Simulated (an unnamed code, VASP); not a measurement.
**WS2 (Tungstenite) in two plane-wave programs**

Wanted: the spread between two codes on one cell, functional and k mesh.

Calculated with the unnamed code; plane waves, with VASP 6.6.1 beside it; band structure at PBE, G0W0 gap at PBE and single point at PBE.

The database entry behind the starting cell differs from later determinations by our own check (an axis about 1.4 % long against later determinations), so it need not match the best structure at ambient conditions.

**1. Starting point**

Symmetry: P6_3/mmc, No. 194, hexagonal system. The conventional cell has a = 3.180 Å, b = 3.180 Å, c = 12.500 Å, α = 90.00°, β = 90.00°, γ = 120.00°. Nearest to W lie 6 S at 2.41 Å. Nearest to S lie 3 W at 2.41 Å. Farther neighbours and most contacts between anions are not listed.

**2. The unnamed code: band structure, PBE**

The unnamed code runs on its default PAW (the set named soft_2) files.

Levels along a path test the potential and the projectors away from the mesh points.

Contents of input.yaml:

```yaml
crystal:
  lattice:
    - [3.18, 0.0, 0.0]
    - [-1.59, 2.753960784, 0.0]
    - [0.0, 0.0, 12.5]
  atoms:
    - { symbol: W, position: [0.6666666667, 0.3333333333, 0.75] }
    - { symbol: W, position: [0.3333333333, 0.6666666667, 0.25] }
    - { symbol: S, position: [0.6666666667, 0.3333333333, 0.3752671102] }
    - { symbol: S, position: [0.3333333333, 0.6666666667, 0.8752671102] }
    - { symbol: S, position: [0.6666666667, 0.3333333333, 0.1247328898] }
    - { symbol: S, position: [0.3333333333, 0.6666666667, 0.6247328898] }
hamiltonian:
  xc: pbe
  pseudopotentials: { kind: paw }
kpoints:
  mp_grid: { grid: [6, 6, 1] }
  band_path:
    path:
      - [0.0, 0.0, 0.0]
      - [0.13636, 0.0, 0.0]
      - [0.31818, 0.0, 0.0]
      - [0.5, 0.0, 0.0]
      - [0.4697, 0.06061, 0.0]
      - [0.40909, 0.18182, 0.0]
      - [0.34848, 0.30303, 0.0]
      - [0.30303, 0.30303, 0.0]
      - [0.18182, 0.18182, 0.0]
      - [0.06061, 0.06061, 0.0]
      - [0.0, 0.0, 0.0]
      - [0.0, 0.0, 0.18182]
      - [0.0, 0.0, 0.36364]
      - [0.0, 0.0, 0.5]
      - [0.13636, 0.0, 0.5]
      - [0.31818, 0.0, 0.5]
      - [0.5, 0.0, 0.5]
      - [0.4697, 0.06061, 0.5]
      - [0.40909, 0.18182, 0.5]
      - [0.34848, 0.30303, 0.5]
      - [0.30303, 0.30303, 0.5]
      - [0.18182, 0.18182, 0.5]
      - [0.06061, 0.06061, 0.5]
      - [0.5, 0.0, 0.5]
      - [0.5, 0.0, 0.31818]
      - [0.5, 0.0, 0.13636]
      - [0.5, 0.0, 0.0]
      - [0.33333, 0.33333, 0.13636]
      - [0.33333, 0.33333, 0.31818]
      - [0.33333, 0.33333, 0.5]
    npoints: 1
scf:
  occupations: { method: gaussian, width: 0.01 }
  n_extra_bands: 9
output:
  forces: true
  stress: true
  eigenvalues: true
  write_density: true
  write_potential: true
  elf: true
  volumetric_format: npy
```

Command:

```
dft run input.yaml --threads 4 --pin off --max-ram 9216MiB --backend cpu --events-out ev --progress --plain --runs-dir out
```

Numbers of over 12 decimals in the logs are rounded to 6 here.

Output:

```text
scf.n_extra_bands = 9 over 26 filled bands (N_el = 52.0): the run solves 35 bands
Engine: dft, x86_64-unknown-linux-gnu
Pseudopotentials: kind: paw
Pseudopotential: W, paw, valence charge 14, recommended cutoff 420 eV (normal), W.paw
Pseudopotential: S, paw, valence charge 6, recommended cutoff 420 eV (normal), S.paw
Functional definition: PBE
  parameter kappa = 0.804
  parameter beta = 0.066725
  exchange = pbe_x(kappa = kappa, mu = beta*pi^2/3)
  correlation = pbe_c(beta = beta)
Crystal: 6 atoms, lattice volume = 109.470 Å³
Basis set: ecut = 420 eV, 2129 PW (Γ), exchange–correlation on 48×48×180 points (8 copies of the dense FFT grid, shifted against one another)
Bands: 35, of which v1, the nominal top of the filled ones, is band 26 counted from 1 (25 counted from 0)
Symmetry: 24 space group operations
Space group: P63/mmc (ITA 194), of the structure as read, at distance tolerance 4.8e-5 Å
k-points: 7 of 36
Non-local potential: W, projectors of the file, l = 0: 3, l = 1: 2, l = 2: 2, l = 3: 1
Non-local potential: S, projectors of the file, l = 0: 2, l = 1: 2, l = 2: 2
PAW form: soft (Blöchl's): semilocal exchange-correlation on the pseudo side does not see the compensation charge
PAW one-centre angular grid: W, 590 points (default); XC on 64 Gauss nodes
PAW one-centre angular grid: S, 110 points (default); XC on 64 Gauss nodes
Initial density: superposition of atomic densities (neutral atoms: chi_scale 0, normalization atom), corrected by the library's trained network
Initial wavefunctions: pseudopotential atomic-orbital guess
Functional: x = pbe(κ = 0.804, μ = 0.219515), c = pbe(β = 0.066725)
SCF iter   1: F=—  HF=-24382.762378 eV  |F-HF|=—  |Δ(HF+E_count)|=         —  Δρ=5.04e-3  dr2=1.44e-2  ethr=1.77e-3  ⟨swp⟩=6.1  Hψ=1123  notcnv=0
preconditioner: auto → Resta (q_TF=auto, 2.410 Å⁻¹)  ε∞=6.5  [insulator: Δε(μ)=1.039 eV  Ē_g=9.087 eV  σ=0.010 eV  W_gap=1.00  n_scr=26 (ndim 8)  ℏωp=21.3 eV  f_vac=0.024  D(μ)=0.00/eV (n_scr^D=0)  ε∞_Penn≈6.5]
SCF iter   2: F=—  HF=-24382.767091 eV  |F-HF|=—  |Δ(HF+E_count)|=   4.71e-3  Δρ=2.71e-3  dr2=2.09e-3  ethr=2.78e-5  ⟨swp⟩=2.1  Hψ=416  notcnv=0  defer=13
SCF iter   3: F=—  HF=-24382.771034 eV  |F-HF|=—  |Δ(HF+E_count)|=   3.94e-3  Δρ=1.04e-3  dr2=3.98e-4  ethr=4.02e-6  ⟨swp⟩=2.0  Hψ=380  notcnv=0  defer=13
SCF iter   4: F=—  HF=-24382.771736 eV  |F-HF|=—  |Δ(HF+E_count)|=   7.02e-4  Δρ=7.45e-5  dr2=6.99e-6  ethr=7.65e-7  ⟨swp⟩=2.0  Hψ=394  notcnv=0  defer=13
SCF iter   5: F=—  HF=-24382.771777 eV  |F-HF|=—  |Δ(HF+E_count)|=   4.05e-5  Δρ=1.56e-5  dr2=5.63e-7  ethr=1.34e-8  ⟨swp⟩=2.0  Hψ=344  notcnv=0  defer=13
SCF iter   6: F=-24382.771777 eV  HF=-24382.771777 eV  |F-HF|=2.39e-8  |Δ(HF+E_count)|=   8.06e-8  Δρ=5.68e-6  dr2=7.39e-8  ethr=1.92e-10  ⟨swp⟩=14.3  Hψ=1668  notcnv=0
SCF 1 converged in 6 iterations: F = -24382.771777 eV  dr2 = 7.39e-8
  greatest PAW one-centre occupation: 1.000 electrons in one spin orbital (limit 2), on the W atom at site 1 (counted from 0), in its partial waves of l = 0
NSCF: frozen V_eff on 30 k-points
SCF converged after 6 iterations
Free energy (F): -24382.771777 eV
Harris-Foulkes:  -24382.771777 eV  (|F-HF|=2.39e-8)
Internal energy: -24382.771777 eV  (E = F + TS)
E sigma→0 (E₀):  -24382.771777 eV
Fermi energy:    11.780337 eV
--- Per-component energies (eV) ---
  E_band       = -395.589142
  E_kinetic    = 1332.409374
  E_local      = -3630.787655  (includes V_loc(G=0)·N_el)
  E_nonlocal   = 114.674468
  E_hartree    = 1444.172966
  E_xc         = -924.291948
  E_vxc        = -830.051695  (∫ρ·V_xc dr)
  E_paw        = -19526.236021  (= ΣΔE_a)
  E_vpaw       = -270.165410  (= ΣTr[D̂ρ^β])
  E_aug_tail   = -0.000119  (compensation charges beyond the density's cutoff)
  E_ewald      = -3192.712841
  E_smearing   = -0.000000  (= −TS)
  E_closure    = -0.000000  (closes the sum)
  Σ components = -24382.771777   (vs F -24382.771777, Δ=0.00e0)
--- Forces (eV/Å), atoms counted from 1 ---
  atom   1  W      0.00000000    -0.00000000    -0.00000000
  atom   2  W      0.00000000     0.00000000     0.00000000
  atom   3  S      0.00000000    -0.00000000     0.04794249
  atom   4  S     -0.00000000     0.00000000     0.04794249
  atom   5  S      0.00000000    -0.00000000    -0.04794249
  atom   6  S      0.00000000     0.00000000    -0.04794249
  max |Σ_I F_I| component: 6.94e-18 eV/Å
--- Stress (GPa, compression-positive) ---
        1.440087       0.000000      -0.000000
        0.000000       1.440087      -0.000000
       -0.000000      -0.000000       3.298263
  P = ⅓ Tr σ = 2.0595 GPa (20.595 kbar)
--- Band table (eV; the first three rows and the last of 7) ---
  k-point 0: bands = [... 22 lower, 9.0182, 9.6973, 10.1632, 11.2582, 13.5129, 13.5129, 13.5213, 13.5213, ... 5 higher]
  k-point 1: bands = [... 22 lower, 8.9547, 9.7784, 10.0862, 10.4539, 12.8314, 13.2554, 13.3699, 13.4493, ... 5 higher]
  k-point 2: bands = [... 22 lower, 9.0008, 9.0536, 9.2971, 9.5437, 12.9427, 13.1316, 13.2675, 13.6565, ... 5 higher]
  k-point 6: bands = [... 22 lower, 8.3600, 8.3600, 10.5358, 10.7053, 12.4498, 12.4498, 13.4367, 14.5178, ... 5 higher]
```

The job ended after 0.98 s (4 threads of Intel Xeon 6975P-C (Granite Rapids), shared host; peak memory 0.45 GiB).

The column dr2 measures how far the density is from self-consistency, as an energy; F and HF (Harris–Foulkes) agree once it is small.

**3. VASP: band structure, PBE**

The same cell, functional, mesh and smearing now go to VASP, with its own data sets and cutoff.

Lines of VASP's logs that name or quote its potential files are left out.

Contents of INCAR:

```
SYSTEM = WS2
PREC = Accurate
ENCUT = 340
EDIFF = 1E-08
NELM = 100
ISMEAR = 0
SIGMA = 0.01
LREAL = .FALSE.
ALGO = Normal
GGA = PE
NBANDS = 32
LASPH = .TRUE.
LORBIT = 11
LWAVE = .TRUE.
LCHARG = .FALSE.
KPAR = 4
```

Contents of POSCAR:

```
WS2
1.0
    3.1800000000      0.0000000000      0.0000000000
   -1.5900000000      2.7539607840      0.0000000000
    0.0000000000      0.0000000000     12.5000000000
W S
2 4
Direct
    0.6666666667      0.3333333333      0.7500000000
    0.3333333333      0.6666666667      0.2500000000
    0.6666666667      0.3333333333      0.3752671102
    0.3333333333      0.6666666667      0.8752671102
    0.6666666667      0.3333333333      0.1247328898
    0.3333333333      0.6666666667      0.6247328898
```

Contents of KPOINTS:

```
Automatic mesh
0
Gamma
6 6 1
0 0 0
```

Contents of KPOINTS_OPT:

```
Line mode
12
Line-mode
Reciprocal
  0.00000000   0.00000000   0.00000000 GAMMA
  0.50000000   0.00000000   0.00000000 M

  0.50000000   0.00000000   0.00000000 M
  0.33333333   0.33333333   0.00000000 K

  0.33333333   0.33333333   0.00000000 K
  0.00000000   0.00000000   0.00000000 GAMMA

  0.00000000   0.00000000   0.00000000 GAMMA
  0.00000000   0.00000000   0.50000000 A

  0.00000000   0.00000000   0.50000000 A
  0.50000000   0.00000000   0.50000000 L

  0.50000000   0.00000000   0.50000000 L
  0.33333333   0.33333333   0.50000000 H

  0.33333333   0.33333333   0.50000000 H
  0.00000000   0.00000000   0.50000000 A

  0.50000000   0.00000000   0.50000000 L
  0.50000000   0.00000000   0.00000000 M

  0.33333333   0.33333333   0.00000000 K
  0.33333333   0.33333333   0.50000000 H
```

Potentials, in the order of the species: W_sv_GW and S_GW (PBE family, release 64).

Command:

```
mpirun -np 8 vasp_std
```

Output:

```text
[banner, memory and clock lines left out]
running    8 mpi-ranks, on    1 nodes
 distrk:  each k-point on    2 cores,    4 groups
 distr:  one band on    1 cores,    2 groups

 POSCAR found type information on POSCAR W S
 POSCAR found :  2 types and       6 ions
|                                                                             |
|           W    W    AA    RRRRR   N    N  II  N    N   GGGG   !!!           |
|           W    W   A  A   R    R  NN   N  II  NN   N  G    G  !!!           |
|           W    W  A    A  R    R  N N  N  II  N N  N  G       !!!           |
|           W WW W  AAAAAA  RRRRR   N  N N  II  N  N N  G  GGG   !            |
|           WW  WW  A    A  R   R   N   NN  II  N   NN  G    G                |
|           W    W  A    A  R    R  N    N  II  N    N   GGGG   !!!           |
|                                                                             |
|     For optimal performance we recommend to set                             |
|       NCORE = 2 up to number-of-cores-per-socket                            |
|     NCORE specifies how many cores store one orbital (NPAR=cpu/NCORE).      |
|     This setting can greatly improve the performance of VASP for DFT.       |
|     The default, NCORE=1 might be grossly inefficient on modern             |
|     multi-core architectures or massively parallel machines. Do your        |
|     Unfortunately you need to use the default for GW and RPA                |
|     calculations (for HF NCORE is supported but not extensively tested      |
|     yet).                                                                   |
|                                                                             |

 LDA part: xc-table for (Slater+PW92), standard interpolation
 POSCAR, INCAR and KPOINTS ok, starting setup
 FFT: planning ... GRIDC
 FFT: planning ... GRID_SOFT
 FFT: planning ... GRID
 WAVECAR not read
 entering main loop
       N       E                     dE             d eps       ncg     rms          rms(c)
DAV:   1     0.342947691710E+03    0.34295E+03   -0.24008E+04   528   0.109E+03
DAV:   2    -0.309396353279E+02   -0.37389E+03   -0.36816E+03   600   0.320E+02
DAV:   3    -0.559037882265E+02   -0.24964E+02   -0.24883E+02   576   0.811E+01
DAV:   4    -0.567853921069E+02   -0.88160E+00   -0.88094E+00   632   0.155E+01
DAV:   5    -0.567989366049E+02   -0.13544E-01   -0.13542E-01   592   0.208E+00    0.102E+02
DAV:   6    -0.517449242708E+02    0.50540E+01   -0.27877E+01   512   0.219E+01    0.951E+01
DAV:   7    -0.519611235715E+02   -0.21620E+00   -0.11339E+01   552   0.142E+01    0.458E+00
DAV:   8    -0.512956540439E+02    0.66547E+00   -0.30343E+00   568   0.770E+00    0.215E+00
DAV:   9    -0.513097269160E+02   -0.14073E-01   -0.21360E-01   568   0.217E+00    0.131E+00
DAV:  10    -0.513085406651E+02    0.11863E-02   -0.21049E-02   592   0.764E-01    0.714E-01
DAV:  11    -0.513080901468E+02    0.45052E-03   -0.26773E-03   552   0.245E-01    0.309E-01
DAV:  12    -0.513081800429E+02   -0.89896E-04   -0.43166E-04   592   0.921E-02    0.140E-01
DAV:  13    -0.513081879247E+02   -0.78818E-05   -0.45419E-05   624   0.283E-02    0.670E-02
DAV:  14    -0.513081950223E+02   -0.70976E-05   -0.12879E-05   512   0.197E-02    0.454E-02
DAV:  15    -0.513081960193E+02   -0.99700E-06   -0.25523E-06   616   0.759E-03    0.665E-03
DAV:  16    -0.513081959986E+02    0.20656E-07   -0.58791E-07   592   0.352E-03    0.304E-03
DAV:  17    -0.513081960291E+02   -0.30492E-07   -0.13271E-07   608   0.181E-03    0.315E-03
DAV:  18    -0.513081959447E+02    0.84392E-07   -0.18054E-08   424   0.701E-04    0.503E-04
DAV:  19    -0.513081959470E+02   -0.22756E-08   -0.23340E-09   368   0.267E-04
   1 F= -.51308196E+02 E0= -.51308196E+02  d E =-.547327E-60
 Start KPOINTS_OPT (optional k-point list driver)
k-point batch [1-7\108]
       N       E                     dE             ncg
DAV:   1    -0.100778192271E+04   -0.29600E+04      520
DAV:   2    -0.388442963802E+04   -0.28766E+04      616
DAV:   3    -0.407421099287E+04   -0.18978E+03      568
DAV:   4    -0.408254510745E+04   -0.83341E+01      656
DAV:   5    -0.408272207031E+04   -0.17696E+00      584
DAV:   6    -0.408272958224E+04   -0.75119E-02      664
DAV:   7    -0.408272988537E+04   -0.30313E-03      624
DAV:   8    -0.408272989829E+04   -0.12928E-04      696
DAV:   9    -0.408272989877E+04   -0.47411E-06      560
DAV:  10    -0.408272989879E+04   -0.22575E-07      416
DAV:  11    -0.408272989879E+04   -0.36521E-08      392
[...]
k-point batch [106-108\108]
       N       E                     dE             ncg
DAV:   1     0.633583758956E+04   -0.60976E+04      232
DAV:   2     0.524314346018E+04   -0.10927E+04      256
DAV:   3     0.517228041133E+04   -0.70863E+02      240
DAV:   4     0.516964518637E+04   -0.26352E+01      288
DAV:   5     0.516961507678E+04   -0.30110E-01      240
DAV:   6     0.516961410862E+04   -0.96816E-03      288
DAV:   7     0.516961408619E+04   -0.22431E-04      256
DAV:   8     0.516961408489E+04   -0.13037E-05      312
DAV:   9     0.516961408488E+04   -0.65047E-08      216
 writing wavefunctions
```

Parts of OUTCAR (step 3):

```text
ion  position               nearest neighbor table
   1  0.667  0.333  0.750-   4 2.41   6 2.41   4 2.41   6 2.41   4 2.41   6 2.41
   2  0.333  0.667  0.250-   3 2.41   5 2.41   3 2.41   5 2.41   3 2.41   5 2.41
   3  0.667  0.333  0.375-   2 2.41   2 2.41   2 2.41
   4  0.333  0.667  0.875-   1 2.41   1 2.41   1 2.41
   5  0.667  0.333  0.125-   2 2.41   2 2.41   2 2.41
   6  0.333  0.667  0.625-   1 2.41   1 2.41   1 2.41

  LATTYP: Found a hexagonal cell.
 ALAT       =     3.1800000000
 C/A-ratio  =     3.9308176101

 Subroutine GETGRP returns: Found 24 space group operations
 (whereof 12 operations were pure point group operations)

The static configuration has the point symmetry D_3d.
 The point group associated with its full space group is D_6h.

 Found      7 irreducible k-points:

   k-points           NKPTS =      7   k-points in BZ     NKDIM =      7   number of bands    NBANDS=     32

   dimension x,y,z NGX =    20 NGY =   20 NGZ =   80
   dimension x,y,z NGXF=    40 NGYF=   40 NGZF=  160

   ENCUT  =  340.0 eV  24.99 Ry    5.00 a.u.   4.78  4.78 18.79*2*pi/ulx,y,z

   NELECT =      52.0000    total number of electrons

 k-points in reciprocal lattice and weights: Automatic mesh
   0.00000000  0.00000000  0.00000000       0.028
   0.16666667  0.00000000  0.00000000       0.167
   0.33333333  0.00000000  0.00000000       0.167
   0.50000000  0.00000000  0.00000000       0.083
   0.16666667  0.16666667  0.00000000       0.167
   0.33333333  0.16666667  0.00000000       0.333
   0.33333333  0.33333333  0.00000000       0.056

 average (electrostatic) potential at core
       1 -89.9316       2 -89.9316       3 -87.8884       4 -87.8884       5 -87.8884
       6 -87.8884

 E-fermi :   7.6019

 k-point     1 :       0.0000    0.0000    0.0000
  band No.  band energies     occupation
    ...
     22       5.2489      2.00000
     23       5.2489      2.00000
     24       5.9264      2.00000
     25       6.3938      2.00000
     26       7.4879      2.00000
     27       9.7408      0.00000
     28       9.7410      0.00000
     29       9.7491      0.00000
     30       9.7498      0.00000
     31       9.8284      0.00000
    ...

 k-point     2 :       0.1667    0.0000    0.0000
  band No.  band energies     occupation
    ...
     22       4.6549      2.00000
     23       5.1835      2.00000
     24       6.0071      2.00000
     25       6.3169      2.00000
     26       6.6841      2.00000
     27       9.0599      0.00000
     28       9.4831      0.00000
     29       9.5985      0.00000
     30       9.6769      0.00000
     31       9.7108      0.00000
    ...

 k-point     3 :       0.3333    0.0000    0.0000
  band No.  band energies     occupation
    ...
     22       5.1803      2.00000
     23       5.2303      2.00000
     24       5.2826      2.00000
     25       5.5281      2.00000
     26       5.7747      2.00000
     27       9.1711      0.00000
     28       9.3596      0.00000
     29       9.4954      0.00000
     30       9.8843      0.00000
     31      10.2463      0.00000
    ...

  Total       -0.1337663     -0.1337663      1.1753281      0.0000000      0.0000000      0.0000000
  in kB       -1.9577740     -1.9577740     17.2018363      0.0000000      0.0000000      0.0000000
  external PRESSURE =       4.4287627 kB  Pullay stress =       0.0000000 kB

  energy-cutoff  :      340.00
  volume of cell :      109.47
      direct lattice vectors                 reciprocal lattice vectors
     3.180000000  0.000000000  0.000000000     0.314465409  0.181556688  0.000000000
    -1.590000000  2.753960784  0.000000000     0.000000000  0.363113377  0.000000000
     0.000000000  0.000000000 12.500000000     0.000000000  0.000000000  0.080000000

 POSITION                                       TOTAL-FORCE (eV/Angst)
 -----------------------------------------------------------------------------------
      1.59000      0.91799      9.37500         0.000000     -0.000000      0.000000
     -0.00000      1.83597      3.12500        -0.000000      0.000000      0.000000
      1.59000      0.91799      4.69084         0.000000     -0.000000      0.071167
     -0.00000      1.83597     10.94084        -0.000000      0.000000      0.071167
      1.59000      0.91799      1.55916         0.000000     -0.000000     -0.071167
     -0.00000      1.83597      7.80916         0.000000      0.000000     -0.071167
 -----------------------------------------------------------------------------------
    total drift:                               -0.000000      0.000000     -0.000000

  FREE ENERGIE OF THE ION-ELECTRON SYSTEM (eV)
  ---------------------------------------------------
  free  energy   TOTEN  =       -51.3081959470 eV

  energy  without entropy=      -51.3081959470  energy(sigma->0) =      -51.30819595

 total charge
# of ion       s       p       d       f       tot
--------------------------------------------------
    1        3.034   6.028   3.041   0.063  12.167
    2        3.034   6.028   3.041   0.063  12.167
    3        1.350   2.326   0.078   0.000   3.754
    4        1.350   2.326   0.078   0.000   3.754
    5        1.350   2.326   0.078   0.000   3.754
    6        1.350   2.326   0.078   0.000   3.754
--------------------------------------------------
tot         11.469  21.361   6.394   0.127  39.351

[... 3 further parts left out ...]
```

This run has no spin polarisation, although W can carry a moment.

[end of part 1 of 2]

[Lines on the potential files, build, host, timing and source positions are cut from VASP's logs without a mark.]

[Logs are printed without paths, hosts, clocks, repeated set-up lines and the standing remarks that a program may print on its own settings, such as how far it seeks lower states.]

[Hosts, paths, dates, database ids (printed as entryN), source tags and the programs' standing remarks are cut or masked in the printed files.]
